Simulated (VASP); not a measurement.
# Cu2RhO2 in VASP: reference runs

How does Cu2RhO2 come out in PBE? The cell is run as given.

All numbers are computed with VASP 6.6.1; they aren't measurements. Logs are shortened: lines on timing, memory, paths and dates and some standing lists are left out, and cuts for length are marked.

**1. The cell of the first run**

The cell holds a slab with vacuum, 5 atoms: a = 3.075 Å, b = 3.075 Å, c = 20.722 Å, α = 90.00°, β = 90.00°, γ = 120.00°.

**2. Single point, PBE (the (0 0 1) slab of CuRhO2, cut from the database cell, not relaxed)**

INCAR reads:

```
PREC = Accurate
ENCUT = 520
EDIFF = 1E-7
ISMEAR = -1
SIGMA = 0.05
LREAL = F
LASPH = T
NELM = 80
ALGO = Normal
ISIF = 2
LWAVE = F
LCHARG = F
LDIPOL = T
IDIPOL = 3
DIPOL = 0.5 0.5 0.500
GGA = PE
NBANDS = 32
```

KPOINTS reads:

```
Automatic mesh
0
Gamma
  10 10 1
```

POSCAR reads:

```
Cu2RhO2
1.0
    3.0750008155      0.0000000000      0.0000000000
   -1.5375004078      2.6630288230      0.0000000000
    0.0000000000      0.0000000000     20.7216700000
Cu O Rh
2 2 1
Direct
    0.6666666667      0.3333333333      0.3619399402
    0.3333333333      0.6666666667      0.6380600598
    0.6666666667      0.3333333333      0.4538879400
    0.3333333333      0.6666666667      0.5461120600
    0.0000000000      0.0000000000      0.5000000000
```

Potentials or basis: VASP PAW PBE potentials, release 64 (Cu, O, Rh_pv).

Launch:

```sh
> cat potpaw_PBE.64/Cu/POTCAR potpaw_PBE.64/O/POTCAR potpaw_PBE.64/Rh_pv/POTCAR > POTCAR
> mpirun -np 1 vasp_std > vasp.out
```

OUTCAR:

```text
PREC = Accurate
   ENCUT = 520
   EDIFF = 1E-7
   ISMEAR = -1
   LREAL = F
   LASPH = T
   NELM = 80
   ISIF = 2
   GGA = PE

 ion  position               nearest neighbor table
   1  0.667  0.333  0.362-   3 1.91
   2  0.333  0.667  0.638-   4 1.91
   3  0.667  0.333  0.454-   1 1.91   5 2.02   5 2.02   5 2.02
   4  0.333  0.667  0.546-   2 1.91   5 2.02   5 2.02   5 2.02
   5  0.000  0.000  0.500-   3 2.02   4 2.02   3 2.02   4 2.02   3 2.02   4 2.02

  LATTYP: Found a hexagonal cell.
 ALAT       =     3.0750008155
 C/A-ratio  =     6.7387526844

  Lattice vectors:

 A1 = (   3.0750008155,   0.0000000000,   0.0000000000)
 A2 = (  -1.5375004078,   2.6630288230,   0.0000000000)
 A3 = (   0.0000000000,   0.0000000000,  20.7216700000)

Analysis of symmetry for initial positions (statically):
=====================================================================
 Subroutine PRICEL returns:
 Original cell was already a primitive cell.

 Routine SETGRP: Setting up the symmetry group for a
 hexagonal supercell.

 Subroutine GETGRP returns: Found 12 space group operations
 (whereof 12 operations were pure point group operations)
 out of a pool of 24 trial point group operations.

The static configuration has the point symmetry D_3d.

Analysis of symmetry for dynamics (positions and initial velocities):
=====================================================================
 Subroutine PRICEL returns:
 Original cell was already a primitive cell.

 Routine SETGRP: Setting up the symmetry group for a
 hexagonal supercell.

 Subroutine GETGRP returns: Found 12 space group operations
 (whereof 12 operations were pure point group operations)
 out of a pool of 24 trial point group operations.

The dynamic configuration has the point symmetry D_3d.

 Subroutine INISYM returns: Found 12 space group operations
 (whereof 12 operations are pure point group operations),
 and found     1 'primitive' translations

----------------------------------------------------------------------------------------

                                     Primitive cell

  volume of cell :     169.6859

  direct lattice vectors                    reciprocal lattice vectors
     3.075000816  0.000000000  0.000000000     0.325203166  0.187756135  0.000000000
    -1.537500408  2.663028823  0.000000000     0.000000000  0.375512271  0.000000000
     0.000000000  0.000000000 20.721670000     0.000000000  0.000000000  0.048258659

  length of vectors
     3.075000816  3.075000816 20.721670000     0.375512271  0.375512271  0.048258659

  position of ions in fractional coordinates (direct lattice)
     0.666666667  0.333333333  0.361939940
     0.333333333  0.666666667  0.638060060
     0.666666667  0.333333333  0.453887940
     0.333333333  0.666666667  0.546112060
     0.000000000  0.000000000  0.500000000

  ion indices of the primitive-cell ions
   primitive index   ion index
                 1           1
                 2           2
                 3           3
                 4           4
                 5           5

----------------------------------------------------------------------------------------

 KPOINTS: Automatic mesh

Automatic generation of k-mesh.
 Grid dimensions read from file:
 generate k-points for:   10   10    1

 Generating k-lattice:

  Cartesian coordinates                     Fractional coordinates (reciprocal lattice)
     0.032520317  0.018775614  0.000000000     0.100000000  0.000000000  0.000000000
     0.000000000  0.037551227  0.000000000     0.000000000  0.100000000  0.000000000
     0.000000000  0.000000000  0.048258659     0.000000000  0.000000000  1.000000000

  Length of vectors
     0.037551227  0.037551227  0.048258659

  Shift w.r.t. Gamma in fractional coordinates (k-lattice)
     0.000000000  0.000000000  0.000000000

 Subroutine IBZKPT returns following result:
 ===========================================

 Found     14 irreducible k-points:

 Following reciprocal coordinates:
            Coordinates               Weight
  0.000000  0.000000  0.000000      1.000000
  0.100000  0.000000  0.000000      6.000000
  0.200000  0.000000  0.000000      6.000000
  0.300000  0.000000  0.000000      6.000000
  0.400000  0.000000  0.000000      6.000000
  0.500000  0.000000  0.000000      3.000000
  0.100000  0.100000  0.000000      6.000000
  0.200000  0.100000  0.000000     12.000000
  0.300000  0.100000  0.000000     12.000000
  0.400000  0.100000  0.000000     12.000000
  0.200000  0.200000  0.000000      6.000000
  0.300000  0.200000  0.000000     12.000000
  0.400000  0.200000  0.000000      6.000000
  0.300000  0.300000  0.000000      6.000000
   k-points           NKPTS =     14   k-points in BZ     NKDIM =     14   number of bands    NBANDS=     32
   number of dos      NEDOS =    301   number of ions     NIONS =      5
   total plane-waves  NPLWV =  92160
   dimension x,y,z NGX =    24 NGY =   24 NGZ =  160
   dimension x,y,z NGXF=    48 NGYF=   48 NGZF=  320
   ions per type =               2   2   1
   NGX,Y,Z   is equivalent  to a cutoff of  12.98, 12.98, 12.84 a.u.
   NGXF,Y,Z  is equivalent  to a cutoff of  25.95, 25.95, 25.67 a.u.
 SYSTEM =  unknown system
   PREC   = accura    normal or accurate (medium, high low for compatibility)
   ISTART =      0    job   : 0-new  1-cont  2-samecut
   ICHARG =      2    charge: 1-file 2-atom 10-const
   ISPIN  =      1    spin polarized calculation?
   LNONCOLLINEAR =      F non collinear calculations
   LSORBIT =      F    spin-orbit coupling
   LASPH  =      T    aspherical Exc in radial PAW
   ENCUT  =  520.0 eV  38.22 Ry    6.18 a.u.   5.72  5.72 38.53*2*pi/ulx,y,z
   NELM   =     80;   NELMIN=  2; NELMDL= -5     # of ELM steps
   EDIFF  = 0.1E-06   stopping-criterion for ELM
   LREAL  =      F    real-space projection
   EDIFFG = 0.1E-05   stopping-criterion for IOM
   NSW    =      0    number of steps for IOM
   IBRION =     -1    ionic relax: 0-MD 1-quasi-New 2-CG
   NFREE  =      0    steps in history (QN), initial steepest desc. (CG)
   ISIF   =      2    stress and relaxation
   ISYM   =      2    0-nonsym 1-usesym 2-fastsym
   POTIM  = 0.5000    time-step for ionic-motion
   TEBEG  =    0.0;   TEEND  =   0.0 temperature during run
   PSTRESS=    0.0 pullay stress
   NELECT =      49.0000    total number of electrons
   NUPDOWN=      -1.0000    fix difference up-down
   EMIN   =  10.00;   EMAX   =-10.00  energy-range for DOS
   EFERMI =   0.00;   METHOD = LEGACY
   ISMEAR =    -1;   SIGMA  =   0.05  broadening in eV -4-tet -1-fermi 0-gaus
   EFERMI_NEDOS =   21; number of points for ismear=-14 and -15
   IALGO  =     38    algorithm
   IMIX   =      4    mixing-type and parameters
     AMIX     =   0.40;   BMIX     =  1.00
     AMIX_MAG =   1.60;   BMIX_MAG =  1.00
  volume/ion in A,a.u.               =      33.94       229.02
  Fermi-wavevector in a.u.,A,eV,Ry     =   1.082077  2.044829 15.930940  1.170891
  Thomas-Fermi vector in A             =   2.218110
   LORBIT       =      0    0 simple, 1 ext, 2 COOP (PROOUT), +10 PAW based schemes
   GGA     = PE    functional components
   LHFCALC =     F    Hartree Fock is set to
   AEXX    =    0.0000 exact exchange contribution
   IVDW    =     0    specifies the selected vdW correction
   LEPSILON=     F    determine dielectric tensor
   LRPA    =     F    only Hartree local field effects (RPA)
 non-spin polarized calculation
  energy-cutoff  :      520.00
  volume of cell :      169.69
 maximum number of plane-waves:      4584
 NGX is ok and might be reduce to    24
   NGX = 11   NGY = 11   NGZ = 77

 number of electron      49.0000007 magnetization

 dipolmoment           0.000000      0.000000     -0.000000 electrons x Angstroem

 Free energy of the ion-electron system (eV)
  ---------------------------------------------------
  ext. energy  EPLUGINS =         0.00000000
  ---------------------------------------------------
  free energy    TOTEN  =       -24.64373195 eV

  energy without entropy =      -24.61458576  energy(sigma->0) =      -24.62915886

 E-fermi :  -0.6831     XC(G=0):  -5.1220

 val. band max:       -0.8840202954   @ k =   0.2000   0.1000   0.0000
 cond. band min:      -0.6659470131   @ k =   0.0000   0.0000   0.0000
 fundamental gap:      0.2180732824
 Fermi energy:        -0.6830783536

 k-point     1 :       0.0000    0.0000    0.0000
  band No.  band energies     occupation
      1     -47.8725      2.00000
      2     -47.8725      2.00000
      3     -47.7685      2.00000
      4     -21.4222      2.00000
      5     -19.9040      2.00000
      6      -8.9018      2.00000
[... 24 lines left out ...]
     31       4.0066      0.00000
     32       4.9311      0.00000

 k-point     2 :       0.1000    0.0000    0.0000
  band No.  band energies     occupation
      1     -47.8900      2.00000
      2     -47.8764      2.00000
      3     -47.7656      2.00000
      4     -21.3227      2.00000
      5     -19.9508      2.00000
      6      -8.7668      2.00000
[... 24 lines left out ...]
     31       4.2481      0.00000
     32       5.1790      0.00000

 k-point     3 :       0.2000    0.0000    0.0000
  band No.  band energies     occupation
      1     -47.9356      2.00000
      2     -47.8867      2.00000
      3     -47.7580      2.00000
      4     -21.0591      2.00000
      5     -20.0680      2.00000
      6      -8.5460      2.00000
[... 24 lines left out ...]
     31       4.9507      0.00000
     32       5.7938      0.00000

 k-point     4 :       0.3000    0.0000    0.0000
  band No.  band energies     occupation
      1     -47.9915      2.00000
      2     -47.8993      2.00000
      3     -47.7485      2.00000
      4     -20.7422      2.00000
      5     -20.1847      2.00000
      6      -8.5535      2.00000
[... 24 lines left out ...]
     31       6.0239      0.00000
     32       6.4694      0.00000

 k-point     5 :       0.4000    0.0000    0.0000
  band No.  band energies     occupation
      1     -48.0363      2.00000
      2     -47.9095      2.00000
      3     -47.7409      2.00000
      4     -20.5715      2.00000
      5     -20.1752      2.00000
      6      -8.7467      2.00000
[... 234 lines left out ...]
     31       6.6258      0.00000
     32       6.9086      0.00000

 k-point    12 :       0.3000    0.2000    0.0000
  band No.  band energies     occupation
      1     -48.0233      2.00000
      2     -47.9439      2.00000
      3     -47.7380      2.00000
      4     -20.4121      2.00000
      5     -20.2690      2.00000
      6      -8.2666      2.00000
[... 24 lines left out ...]
     31       6.4708      0.00000
     32       6.5075      0.00000

 k-point    13 :       0.4000    0.2000    0.0000
  band No.  band energies     occupation
      1     -48.0312      2.00000
      2     -47.9530      2.00000
      3     -47.7357      2.00000
      4     -20.4206      2.00000
      5     -20.2013      2.00000
      6      -8.3727      2.00000
[... 24 lines left out ...]
     31       6.4545      0.00000
     32       6.5012      0.00000

 k-point    14 :       0.3000    0.3000    0.0000
  band No.  band energies     occupation
      1     -48.0129      2.00000
      2     -47.9780      2.00000
      3     -47.7348      2.00000
      4     -20.3221      2.00000
      5     -20.2798      2.00000
      6      -7.9289      2.00000
[... 24 lines left out ...]
     31       4.4854      0.00000
     32       4.5695      0.00000

------------------------ aborting loop because EDIFF is reached ----------------------------------------

 vacuum level on the upper side and lower side of the slab       (xc-potential included)        -0.016        -0.016

  FORCE on cell =-STRESS in cart. coord.  units (eV):
  Direction    XX          YY          ZZ          XY          YZ          ZX
  --------------------------------------------------------------------------------------
  -------------------------------------------------------------------------------------
  Total       -0.4673838     -0.4673838      3.4875217      0.0000000      0.0000000      0.0000000
  in kB       -4.4130451     -4.4130451     32.9292351      0.0000000      0.0000000      0.0000000
  external PRESSURE =       8.0343816 kB  Pullay stress =       0.0000000 kB

 VOLUME and BASIS-vectors are now :
 -----------------------------------------------------------------------------
  energy-cutoff  :      520.00
  volume of cell :      169.69
      direct lattice vectors                 reciprocal lattice vectors
     3.075000816  0.000000000  0.000000000     0.325203166  0.187756135  0.000000000
    -1.537500408  2.663028823  0.000000000     0.000000000  0.375512271  0.000000000
     0.000000000  0.000000000 20.721670000     0.000000000  0.000000000  0.048258659

 POSITION                                       TOTAL-FORCE (eV/Angst)
 -----------------------------------------------------------------------------------
      1.53750      0.88768      7.50000        -0.000000      0.000000     -0.389922
     -0.00000      1.77535     13.22167        -0.000000      0.000000      0.389922
      1.53750      0.88768      9.40532         0.000000     -0.000000     -0.693358
     -0.00000      1.77535     11.31635        -0.000000     -0.000000      0.693358
      0.00000      0.00000     10.36083         0.000000     -0.000000     -0.000000
 -----------------------------------------------------------------------------------
    total drift:                                0.000000     -0.000000      0.000000

  FREE ENERGIE OF THE ION-ELECTRON SYSTEM (eV)
  ---------------------------------------------------
  free  energy   TOTEN  =       -24.6437319479 eV

  energy  without entropy=      -24.6145857622  energy(sigma->0) =      -24.62915886

 vacuum level on the upper side and lower side of the slab         4.027         4.027
```

Run time: 64 s. Hardware: 1 thread of Intel Xeon 6975P-C (Granite Rapids), shared host; peak memory 0.32 GiB.

What came out:

```
Free energy            : -24.6437 eV
Largest force          : 0.693 eV/Å
Band gap on the k mesh : none (metal or under the smearing width)
```

Forces in eV/Å, atoms in the order of the input:
```
Cu   0.000  0.000 -0.390
Cu   0.000  0.000  0.390
O    0.000  0.000 -0.693
O    0.000  0.000  0.693
Rh   0.000  0.000  0.000
```

Levels at points of the mesh, in eV from the Fermi level:
| k point | band 21 | band 22 | band 23 | band 24 | band 25 | band 26 | band 27 | band 28 |
| --- | --- | --- | --- | --- | --- | --- | --- | --- |
| (0.00, 0.00, 0.00) | -1.65 | -1.65 | -1.42 | -1.42 | -0.73 | 0.02 | 2.65 | 2.65 |
| (0.50, 0.00, 0.00) | -1.41 | -1.36 | -1.02 | -0.77 | 1.47 | 2.02 | 2.13 | 2.45 |

Caveat: an odd number of electrons without spin polarisation forces a metal; a magnetic or distorted state may lie lower; the run has no spin polarisation; semilocal functionals often make such compounds metallic where correlation or magnetic order opens a gap, which also shifts bond lengths.
